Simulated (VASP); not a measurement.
# Li (Im-3m) in VASP: single point with LDA

Aim: the single point of Li with LDA.

Program: VASP 6.6.1. These are calculated values, not measurements. Logs are shortened: lines on timing, memory, paths and dates and some standing lists are left out, and cuts for length are marked.

## 1. The cell of the first run

The structure is cubic, space group Im-3m (No. 229). The conventional cell has a = 3.546 Å, b = 3.546 Å, c = 3.546 Å, α = 90.00°, β = 90.00°, γ = 90.00°. Li (site symmetry m-3m) has 8 Li at 3.07 Å as nearest neighbours.

## 2. Single point, LDA (volume scaled by 1.04)

The input, INCAR:

```
SYSTEM = Li
ALGO = Normal ; EDIFF = 1E-7
ENCUT = 520 ; GGA = CA
ISIF = 2 ; ISMEAR = -1
LASPH = .TRUE. ; LCHARG = .FALSE.
LREAL = .FALSE. ; LWAVE = .FALSE.
NBANDS = 8 ; NELM = 100
PREC = Accurate ; SIGMA = 0.05
```

The input, KPOINTS:

```
k-points
0
G
  13 13 13
  0 0 0
```

The input, POSCAR:

```
Li
1.0
   -1.7730289567      1.7730289567      1.7730289567
    1.7730289567     -1.7730289567      1.7730289567
    1.7730289567      1.7730289567     -1.7730289567
Li
1
Direct
    0.0000000000      0.0000000000      0.0000000000
```

Potentials or basis: VASP PAW LDA potentials, release 64 (Li_sv).

Run with:

```console
$ cat potpaw_LDA.64/Li_sv/POTCAR > POTCAR
$ mpirun -np 1 vasp_std > vasp.out
```

OUTCAR:

```text
SYSTEM = Li
   EDIFF = 1E-7
   ENCUT = 520
   GGA = CA
   ISIF = 2
   ISMEAR = -1
   LASPH = .TRUE.
   LREAL = .FALSE.
   NELM = 100
   PREC = Accurate

 ion  position               nearest neighbor table
   1  0.000  0.000  0.000-

  LATTYP: Found a body centered cubic cell.
 ALAT       =     3.5460579134

  Lattice vectors:

 A1 = (  -1.7730289567,   1.7730289567,   1.7730289567)
 A2 = (   1.7730289567,  -1.7730289567,   1.7730289567)
 A3 = (   1.7730289567,   1.7730289567,  -1.7730289567)

Analysis of symmetry for initial positions (statically):
=====================================================================
 Subroutine PRICEL returns:
 Original cell was already a primitive cell.

 Routine SETGRP: Setting up the symmetry group for a
 body centered cubic supercell.

 Subroutine GETGRP returns: Found 48 space group operations
 (whereof 48 operations were pure point group operations)
 out of a pool of 48 trial point group operations.

The static configuration has the point symmetry O_h .

Analysis of symmetry for dynamics (positions and initial velocities):
=====================================================================
 Subroutine PRICEL returns:
 Original cell was already a primitive cell.

 Routine SETGRP: Setting up the symmetry group for a
 body centered cubic supercell.

 Subroutine GETGRP returns: Found 48 space group operations
 (whereof 48 operations were pure point group operations)
 out of a pool of 48 trial point group operations.

The dynamic configuration has the point symmetry O_h .

 Subroutine INISYM returns: Found 48 space group operations
 (whereof 48 operations are pure point group operations),
 and found     1 'primitive' translations

----------------------------------------------------------------------------------------

                                     Primitive cell

  volume of cell :      22.2950

  direct lattice vectors                    reciprocal lattice vectors
    -1.773028957  1.773028957  1.773028957     0.000000000  0.282003291  0.282003291
     1.773028957 -1.773028957  1.773028957     0.282003291  0.000000000  0.282003291
     1.773028957  1.773028957 -1.773028957     0.282003291  0.282003291  0.000000000

  length of vectors
     3.070976236  3.070976236  3.070976236     0.398812878  0.398812878  0.398812878

  position of ions in fractional coordinates (direct lattice)
     0.000000000  0.000000000  0.000000000

[... 75 lines left out ...]
   EDIFF  = 0.1E-06   stopping-criterion for ELM
   LREAL  =      F    real-space projection
   EDIFFG = 0.1E-05   stopping-criterion for IOM
   NSW    =      0    number of steps for IOM
   IBRION =     -1    ionic relax: 0-MD 1-quasi-New 2-CG
   NFREE  =      0    steps in history (QN), initial steepest desc. (CG)
   ISIF   =      2    stress and relaxation
   ISYM   =      2    0-nonsym 1-usesym 2-fastsym
   POTIM  = 0.5000    time-step for ionic-motion
   TEBEG  =    0.0;   TEEND  =   0.0 temperature during run
   PSTRESS=    0.0 pullay stress
   NELECT =       3.0000    total number of electrons
   NUPDOWN=      -1.0000    fix difference up-down
   EMIN   =  10.00;   EMAX   =-10.00  energy-range for DOS
   EFERMI =   0.00;   METHOD = LEGACY
   ISMEAR =    -1;   SIGMA  =   0.05  broadening in eV -4-tet -1-fermi 0-gaus
   EFERMI_NEDOS =   21; number of points for ismear=-14 and -15
   IALGO  =     38    algorithm
   IMIX   =      4    mixing-type and parameters
     AMIX     =   0.40;   BMIX     =  1.00
     AMIX_MAG =   1.60;   BMIX_MAG =  1.00
  volume/ion in A,a.u.               =      22.30       150.45
  Fermi-wavevector in a.u.,A,eV,Ry     =   0.838905  1.585300  9.575257  0.703762
  Thomas-Fermi vector in A             =   1.953036
   LORBIT       =      0    0 simple, 1 ext, 2 COOP (PROOUT), +10 PAW based schemes
   GGA     = CA    functional components
   LHFCALC =     F    Hartree Fock is set to
   AEXX    =    0.0000 exact exchange contribution
   IVDW    =     0    specifies the selected vdW correction
   LEPSILON=     F    determine dielectric tensor
   LRPA    =     F    only Hartree local field effects (RPA)
 non-spin polarized calculation
  energy-cutoff  :      520.00
  volume of cell :       22.30
 maximum number of plane-waves:       613
   NGX = 11   NGY = 11   NGZ = 11

 number of electron       2.9999998 magnetization

 Free energy of the ion-electron system (eV)
  ---------------------------------------------------
  ext. energy  EPLUGINS =         0.00000000
  ---------------------------------------------------
  free energy    TOTEN  =        -2.02642905 eV

  energy without entropy =       -2.02253131  energy(sigma->0) =       -2.02448018

 E-fermi :   0.4023     XC(G=0):  -6.9082

 val. band max:        0.3736794306   @ k =  -0.3846   0.4615   0.0769
 cond. band min:       0.4295664255   @ k =   0.4615   0.0000   0.0000
 fundamental gap:      0.0558869949
 Fermi energy:         0.4023131917

 k-point     1 :       0.0000    0.0000    0.0000
  band No.  band energies     occupation
      1     -45.4554      2.00000
      2      -3.0302      2.00000
      3      13.7381      0.00000
      4      13.7381      0.00000
      5      13.7381      0.00000
      6      18.5572      0.00000
      7      18.5572      0.00000
      8      18.5572      0.00000
[... 243 lines left out ...]
 k-point    24 :       0.2308    0.0769    0.0769
  band No.  band energies     occupation
      1     -45.4448      2.00000
      2      -1.1193      2.00000
      3       6.9246      0.00000
      4       9.6949      0.00000
      5       9.9916      0.00000
      6      16.4943      0.00000
      7      17.0418      0.00000
      8      20.0509      0.00000

 [... further k-points ...]

------------------------ aborting loop because EDIFF is reached ----------------------------------------

  FORCE on cell =-STRESS in cart. coord.  units (eV):
  Direction    XX          YY          ZZ          XY          YZ          ZX
  --------------------------------------------------------------------------------------
  -------------------------------------------------------------------------------------
  Total       -0.2698441     -0.2698441     -0.2698441      0.0000000      0.0000000     -0.0000000
  in kB      -19.3917093    -19.3917093    -19.3917093      0.0000000      0.0000000     -0.0000000
  external PRESSURE =     -19.3917093 kB  Pullay stress =       0.0000000 kB

 VOLUME and BASIS-vectors are now :
 -----------------------------------------------------------------------------
  energy-cutoff  :      520.00
  volume of cell :       22.30
      direct lattice vectors                 reciprocal lattice vectors
    -1.773028957  1.773028957  1.773028957     0.000000000  0.282003291  0.282003291
     1.773028957 -1.773028957  1.773028957     0.282003291  0.000000000  0.282003291
     1.773028957  1.773028957 -1.773028957     0.282003291  0.282003291  0.000000000

 POSITION                                       TOTAL-FORCE (eV/Angst)
 -----------------------------------------------------------------------------------
      0.00000      0.00000      0.00000         0.000000      0.000000     -0.000000
 -----------------------------------------------------------------------------------
    total drift:                               -0.000000      0.000000     -0.000000

  FREE ENERGIE OF THE ION-ELECTRON SYSTEM (eV)
  ---------------------------------------------------
  free  energy   TOTEN  =        -2.0264290450 eV

  energy  without entropy=       -2.0225313096  energy(sigma->0) =       -2.02448018
```

stdout:

```text
POSCAR found type information on POSCAR Li
 POSCAR found :  1 types and       1 ions
 scaLAPACK will be used
 LDA part: xc-table for (Slater(with rela. corr.)+CA(PZ))
 , standard interpolation
 POSCAR, INCAR and KPOINTS ok, starting setup
 FFT: planning ... GRIDC
 FFT: planning ... GRID_SOFT
 FFT: planning ... GRID
 WAVECAR not read
 entering main loop
```

Run time: 14 s. Hardware: 1 thread of Intel Xeon 6975P-C, shared host; peak memory 0.12 GiB.

Results:

- Free energy: -2.0264 eV
- Band gap on the k mesh: none (metal or under the smearing width)

Levels at points of the mesh, in eV from the Fermi level:
| k point | band 1 | band 2 | band 3 | band 4 | band 5 | band 6 |
| --- | --- | --- | --- | --- | --- | --- |
| (0.00, 0.00, 0.00) | -45.86 | -3.43 | 13.34 | 13.34 | 13.34 | 18.15 |

Caveat: the cutoff is under 1.25 times the usual one of these potentials, so pressure, stress and relaxed cells hold a basis-set (Pulay) error.
